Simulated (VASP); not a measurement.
# LuNi2B2C (I4/mmm) in VASP: single point with r2SCAN

Aim: the single point of LuNi2B2C with r2SCAN.

Program: VASP 6.6.1. These are calculated values, not measurements. Logs are shortened: lines on timing, memory, paths and dates and some standing lists are left out, and cuts for length are marked.

## (1) Starting point

It takes space group I4/mmm (No. 139, tetragonal). The conventional cell has a = 3.466 Å, b = 3.466 Å, c = 10.546 Å, α = 90.00°, β = 90.00°, γ = 90.00°. Lu (site symmetry 4/mmm) has 4 C at 2.45 Å as nearest neighbours. Ni (site symmetry -4m2) is surrounded by 4 B at 2.08 Å. B (site symmetry 4mm) is surrounded by 1 C at 1.49 Å. C (site symmetry 4/mmm) has 2 B at 1.49 Å as nearest neighbours.

The cell is a database's computed one.

## (2) Single point, r2SCAN

POSCAR

```
LuNi2B2C
1.0
   -1.7330080000      1.7330080000      5.2731900000
    1.7330080000     -1.7330080000      5.2731900000
    1.7330080000      1.7330080000     -5.2731900000
Lu Ni B C
1 2 2 1
Direct
    0.0000000000      0.0000000000      0.0000000000
    0.7500000000      0.2500000000      0.5000000000
    0.2500000000      0.7500000000      0.5000000000
    0.3590180000      0.3590180000      0.0000000000
    0.6409820000      0.6409820000      0.0000000000
    0.5000000000      0.5000000000      0.0000000000
```

INCAR.step1

```
SYSTEM = LuNi2B2C
PREC = Accurate
ENCUT = 520
ISMEAR = 0
SIGMA = 0.1
LREAL = .False.
LASPH = .True.
NELM = 100
NBANDS = 36
GGA = PE
ALGO = Normal
EDIFF = 1E-4
LWAVE = .True.
LCHARG = .False.
```

INCAR.step2

```
SYSTEM = LuNi2B2C
PREC = Accurate
ENCUT = 520
EDIFF = 1E-6
ISMEAR = 0
SIGMA = 0.1
LREAL = .False.
LASPH = .True.
NELM = 100
ALGO = Normal
ISIF = 2
LWAVE = .False.
LCHARG = .True.
METAGGA = R2SCAN
LMIXTAU = .True.
LELF = .True.
LVHAR = .True.
NBANDS = 36
ISTART = 1
```

KPOINTS

```
Automatic mesh
0
Gamma
  8 8 8
  0 0 0
```

Potentials or basis: VASP PAW PBE potentials, release 64 (Lu, Ni, B, C).

Started as:

```
$ cat potpaw_PBE.64/Lu/POTCAR potpaw_PBE.64/Ni/POTCAR potpaw_PBE.64/B/POTCAR potpaw_PBE.64/C/POTCAR > POTCAR
$ cp INCAR.step1 INCAR
$ mpirun -np 1 vasp_std > vasp.out
$ cp INCAR.step2 INCAR
$ mpirun -np 1 vasp_std > vasp.out
```

OUTCAR:

```text
SYSTEM = LuNi2B2C
   PREC = Accurate
   ENCUT = 520
   EDIFF = 1E-6
   ISMEAR = 0
   LREAL = .False.
   LASPH = .True.
   NELM = 100
   ISIF = 2
   METAGGA = R2SCAN
   ISTART = 1

 ion  position               nearest neighbor table
   1  0.000  0.000  0.000-   6 2.45   6 2.45   6 2.45   6 2.45   5 2.87   5 2.87   4 2.87   5 2.87
                             4 2.87   5 2.87   4 2.87   4 2.87   2 3.16   2 3.16   2 3.16   3 3.16
   2  0.750  0.250  0.500-   4 2.08   5 2.08   4 2.08   5 2.08   3 2.45   3 2.45   3 2.45   3 2.45
                             1 3.16   1 3.16   1 3.16   1 3.16
   3  0.250  0.750  0.500-   4 2.08   5 2.08   4 2.08   5 2.08   2 2.45   2 2.45   2 2.45   2 2.45
                             1 3.16   1 3.16   1 3.16   1 3.16
   4  0.359  0.359  0.000-   6 1.49   3 2.08   2 2.08   3 2.08   2 2.08   1 2.87   1 2.87   1 2.87
                             1 2.87
   5  0.641  0.641  0.000-   6 1.49   2 2.08   3 2.08   2 2.08   3 2.08   1 2.87   1 2.87   1 2.87
                             1 2.87
   6  0.500  0.500  0.000-   4 1.49   5 1.49   1 2.45   1 2.45   1 2.45   1 2.45

  LATTYP: Found a body centered tetragonal cell.
 ALAT       =     3.4660160000
 C/A-ratio  =     3.0427961094

  Lattice vectors:

 A1 = (  -1.7330080000,   1.7330080000,   5.2731900000)
 A2 = (   1.7330080000,  -1.7330080000,   5.2731900000)
 A3 = (   1.7330080000,   1.7330080000,  -5.2731900000)

Analysis of symmetry for initial positions (statically):
=====================================================================
 Subroutine PRICEL returns:
 Original cell was already a primitive cell.

 Routine SETGRP: Setting up the symmetry group for a
 body centered tetragonal supercell.

 Subroutine GETGRP returns: Found 16 space group operations
 (whereof 16 operations were pure point group operations)
 out of a pool of 16 trial point group operations.

The static configuration has the point symmetry D_4h.

Analysis of symmetry for dynamics (positions and initial velocities):
=====================================================================
 Subroutine PRICEL returns:
 Original cell was already a primitive cell.

 Routine SETGRP: Setting up the symmetry group for a
 body centered tetragonal supercell.

 Subroutine GETGRP returns: Found 16 space group operations
 (whereof 16 operations were pure point group operations)
 out of a pool of 16 trial point group operations.

The dynamic configuration has the point symmetry D_4h.

 Subroutine INISYM returns: Found 16 space group operations
 (whereof 16 operations are pure point group operations),
 and found     1 'primitive' translations

----------------------------------------------------------------------------------------

                                     Primitive cell

  volume of cell :      63.3482

  direct lattice vectors                    reciprocal lattice vectors
    -1.733008000  1.733008000  5.273190000     0.000000000  0.288515691  0.094819265
     1.733008000 -1.733008000  5.273190000     0.288515691  0.000000000  0.094819265
     1.733008000  1.733008000 -5.273190000     0.288515691  0.288515691  0.000000000

  length of vectors
     5.814908962  5.814908962  5.814908962     0.303697212  0.303697212  0.408022803

  position of ions in fractional coordinates (direct lattice)
     0.000000000  0.000000000  0.000000000
     0.750000000  0.250000000  0.500000000
     0.250000000  0.750000000  0.500000000
     0.359018000  0.359018000  0.000000000
     0.640982000  0.640982000  0.000000000
     0.500000000  0.500000000  0.000000000

  ion indices of the primitive-cell ions
   primitive index   ion index
                 1           1
                 2           2
                 3           3
                 4           4
                 5           5
                 6           6

----------------------------------------------------------------------------------------

 KPOINTS: Automatic mesh

Automatic generation of k-mesh.
 Grid dimensions read from file:
 generate k-points for:    8    8    8

 Generating k-lattice:

  Cartesian coordinates                     Fractional coordinates (reciprocal lattice)
     0.000000000  0.036064461  0.011852408     0.125000000  0.000000000 -0.000000000
     0.036064461  0.000000000  0.011852408     0.000000000  0.125000000 -0.000000000
     0.036064461  0.036064461  0.000000000     0.000000000  0.000000000  0.125000000

  Length of vectors
     0.037962152  0.037962152  0.051002850

  Shift w.r.t. Gamma in fractional coordinates (k-lattice)
     0.000000000  0.000000000  0.000000000

 Subroutine IBZKPT returns following result:
 ===========================================

 Found     59 irreducible k-points:

 Following reciprocal coordinates:
            Coordinates               Weight
  0.000000  0.000000  0.000000      1.000000
  0.125000 -0.000000  0.000000      8.000000
  0.250000 -0.000000  0.000000      8.000000
  0.375000  0.000000  0.000000      8.000000
  0.500000 -0.000000  0.000000      4.000000
  0.125000  0.125000  0.000000      8.000000
[... 16 lines left out ...]
  0.250000  0.125000  0.125000     16.000000
  0.375000  0.125000  0.125000      8.000000
 [... further k-points ...]
   k-points           NKPTS =     59   k-points in BZ     NKDIM =     59   number of bands    NBANDS=     36
   number of dos      NEDOS =    301   number of ions     NIONS =      6
   total plane-waves  NPLWV = 110592
   dimension x,y,z NGX =    48 NGY =   48 NGZ =   48
   dimension x,y,z NGXF=    96 NGYF=   96 NGZF=   96
   ions per type =               1   2   2   1
   NGX,Y,Z   is equivalent  to a cutoff of  13.72, 13.72, 13.72 a.u.
   NGXF,Y,Z  is equivalent  to a cutoff of  27.45, 27.45, 27.45 a.u.
 SYSTEM =  LuNi2B2C
   PREC   = accura    normal or accurate (medium, high low for compatibility)
   ISTART =      1    job   : 0-new  1-cont  2-samecut
   ICHARG =      0    charge: 1-file 2-atom 10-const
   ISPIN  =      1    spin polarized calculation?
   LNONCOLLINEAR =      F non collinear calculations
   LSORBIT =      F    spin-orbit coupling
   LASPH  =      T    aspherical Exc in radial PAW
   ENCUT  =  520.0 eV  38.22 Ry    6.18 a.u.  10.81 10.81 10.81*2*pi/ulx,y,z
   NELM   =    100;   NELMIN=  2; NELMDL=  0     # of ELM steps
   EDIFF  = 0.1E-05   stopping-criterion for ELM
   LREAL  =      F    real-space projection
   EDIFFG = 0.1E-04   stopping-criterion for IOM
   NSW    =      0    number of steps for IOM
   IBRION =     -1    ionic relax: 0-MD 1-quasi-New 2-CG
   NFREE  =      0    steps in history (QN), initial steepest desc. (CG)
   ISIF   =      2    stress and relaxation
   ISYM   =      2    0-nonsym 1-usesym 2-fastsym
   POTIM  = 0.5000    time-step for ionic-motion
   TEBEG  =    0.0;   TEEND  =   0.0 temperature during run
   PSTRESS=    0.0 pullay stress
   NELECT =      55.0000    total number of electrons
   NUPDOWN=      -1.0000    fix difference up-down
   EMIN   =  10.00;   EMAX   =-10.00  energy-range for DOS
   EFERMI =   0.00;   METHOD = LEGACY
   ISMEAR =     0;   SIGMA  =   0.10  broadening in eV -4-tet -1-fermi 0-gaus
   EFERMI_NEDOS =   21; number of points for ismear=-14 and -15
   IALGO  =     38    algorithm
   IMIX   =      4    mixing-type and parameters
     AMIX     =   0.40;   BMIX     =  1.00
     AMIX_MAG =   1.60;   BMIX_MAG =  1.00
  volume/ion in A,a.u.               =      10.56        71.25
  Fermi-wavevector in a.u.,A,eV,Ry     =   1.561772  2.951321 33.186389  2.439131
  Thomas-Fermi vector in A             =   2.664788
   LORBIT       =      0    0 simple, 1 ext, 2 COOP (PROOUT), +10 PAW based schemes
   METAGGA = R2SCAN    functional components
   LHFCALC =     F    Hartree Fock is set to
   AEXX    =    0.0000 exact exchange contribution
   IVDW    =     0    specifies the selected vdW correction
   LEPSILON=     F    determine dielectric tensor
   LRPA    =     F    only Hartree local field effects (RPA)
 non-spin polarized calculation
 Gauss-broadening in eV      SIGMA  =   0.10
  energy-cutoff  :      520.00
  volume of cell :       63.35
 maximum number of plane-waves:      1760
 NGX is ok and might be reduce to    48
   NGX = 21   NGY = 21   NGZ = 21

 number of electron      54.9999999 magnetization

 Free energy of the ion-electron system (eV)
  ---------------------------------------------------
  ext. energy  EPLUGINS =         0.00000000
  ---------------------------------------------------
  free energy    TOTEN  =       -89.90587544 eV

  energy without entropy =      -89.89448372  energy(sigma->0) =      -89.90017958

 E-fermi :   6.9120     XC(G=0): -13.5418

 val. band max:        6.9033490899   @ k =  -0.1250   0.1250   0.0000
 cond. band min:       6.9133352154   @ k =   0.5000   0.2500   0.1250
 fundamental gap:      0.0099861255
 Fermi energy:         6.9120436949

 k-point     1 :       0.0000    0.0000    0.0000
  band No.  band energies     occupation
      1     -50.9463      2.00000
      2     -21.0191      2.00000
      3     -20.9088      2.00000
      4     -20.9088      2.00000
      5      -8.0952      2.00000
      6      -2.6834      2.00000
[... 28 lines left out ...]
     35      13.3893      0.00000
     36      13.7764      0.00000

 k-point     2 :       0.1250   -0.0000    0.0000
  band No.  band energies     occupation
      1     -50.9448      2.00000
      2     -21.0139      2.00000
      3     -20.9613      2.00000
      4     -20.9019      2.00000
      5      -7.9210      2.00000
      6      -2.9083      2.00000
[... 28 lines left out ...]
     35      13.2594      0.00000
     36      13.8112      0.00000

 k-point     3 :       0.2500   -0.0000    0.0000
  band No.  band energies     occupation
      1     -50.9409      2.00000
      2     -21.0853      2.00000
      3     -21.0013      2.00000
      4     -20.8851      2.00000
      5      -7.4686      2.00000
      6      -3.0400      2.00000
[... 28 lines left out ...]
     35      13.3071      0.00000
     36      14.0782      0.00000

 k-point     4 :       0.3750    0.0000    0.0000
  band No.  band energies     occupation
      1     -50.9371      2.00000
      2     -21.2056      2.00000
      3     -20.9886      2.00000
      4     -20.8682      2.00000
      5      -6.9521      2.00000
      6      -3.0875      2.00000
[... 28 lines left out ...]
     35      13.5306      0.00000
     36      14.7239      0.00000

 k-point     5 :       0.5000   -0.0000    0.0000
  band No.  band energies     occupation
      1     -50.9356      2.00000
      2     -21.2543      2.00000
      3     -20.9834      2.00000
      4     -20.8612      2.00000
      5      -6.7100      2.00000
      6      -3.0991      2.00000
[... 655 lines left out ...]
 k-point    22 :       0.1250    0.1250    0.1250
  band No.  band energies     occupation
      1     -50.9356      2.00000
      2     -21.0637      2.00000
      3     -21.0375      2.00000
      4     -20.9841      2.00000
      5      -7.2120      2.00000
      6      -2.7919      2.00000
[... 28 lines left out ...]
     35      12.5444      0.00000
     36      13.5582      0.00000

 k-point    23 :       0.2500    0.1250    0.1250
  band No.  band energies     occupation
      1     -50.9318      2.00000
      2     -21.1645      2.00000
      3     -21.0253      2.00000
      4     -20.9723      2.00000
      5      -7.0297      2.00000
      6      -2.7416      2.00000
[... 28 lines left out ...]
     35      13.3820      0.00000
     36      13.6274      0.00000

 k-point    24 :       0.3750    0.1250    0.1250
  band No.  band energies     occupation
      1     -50.9303      2.00000
      2     -21.2100      2.00000
      3     -21.0156      2.00000
      4     -20.9673      2.00000
      5      -6.9586      2.00000
      6      -2.7047      2.00000
[... 28 lines left out ...]
     35      13.6206      0.00000
     36      14.4389      0.00000

 [... further k-points ...]

------------------------ aborting loop because EDIFF is reached ----------------------------------------

  FORCE on cell =-STRESS in cart. coord.  units (eV):
  Direction    XX          YY          ZZ          XY          YZ          ZX
  --------------------------------------------------------------------------------------
  -------------------------------------------------------------------------------------
  Total       -1.0990047     -1.0990047     -0.4809362      0.0000000      0.0000000      0.0000000
  in kB      -27.7955691    -27.7955691    -12.1636373      0.0000000      0.0000000      0.0000000
  external PRESSURE =     -22.5849252 kB  Pullay stress =       0.0000000 kB

 VOLUME and BASIS-vectors are now :
 -----------------------------------------------------------------------------
  energy-cutoff  :      520.00
  volume of cell :       63.35
      direct lattice vectors                 reciprocal lattice vectors
    -1.733008000  1.733008000  5.273190000     0.000000000  0.288515691  0.094819265
     1.733008000 -1.733008000  5.273190000     0.288515691  0.000000000  0.094819265
     1.733008000  1.733008000 -5.273190000     0.288515691  0.288515691  0.000000000

 POSITION                                       TOTAL-FORCE (eV/Angst)
 -----------------------------------------------------------------------------------
      0.00000      0.00000      0.00000        -0.000000     -0.000000     -0.000000
     -0.00000      1.73301      2.63659        -0.000000     -0.000000     -0.000000
      1.73301     -0.00000      2.63659        -0.000000     -0.000000     -0.000000
      0.00000      0.00000      3.78634        -0.000000     -0.000000     -0.221132
      0.00000      0.00000      6.76004         0.000000      0.000000      0.221132
      0.00000      0.00000      5.27319        -0.000000     -0.000000     -0.000000
 -----------------------------------------------------------------------------------
    total drift:                                0.000000     -0.000000      0.000000

  FREE ENERGIE OF THE ION-ELECTRON SYSTEM (eV)
  ---------------------------------------------------
  free  energy   TOTEN  =       -89.9058754397 eV

  energy  without entropy=      -89.8944837212  energy(sigma->0) =      -89.90017958
```

Wall time 9 min (1 thread of Intel Xeon 6975P-C (Granite Rapids), shared host); peak memory 0.48 GiB.

What came out:

- Free energy: -89.9059 eV
- Pressure: -2.3 GPa
- Largest force: 0.221 eV/Å
- Band gap on the k mesh: none (metal or under the smearing width)

Forces in eV/Å, atoms in the order of the input:
```
Lu   0.000  0.000  0.000
Ni   0.000  0.000  0.000
Ni   0.000  0.000  0.000
B    0.000  0.000 -0.221
B    0.000  0.000  0.221
C    0.000  0.000  0.000
```

Stress tensor (GPa, compression positive):
```
-2.78  0.00  0.00
 0.00 -2.78  0.00
 0.00  0.00 -1.22
```

Caveat: the PAW data sets were made with another functional, which shifts forces and pressure a little.
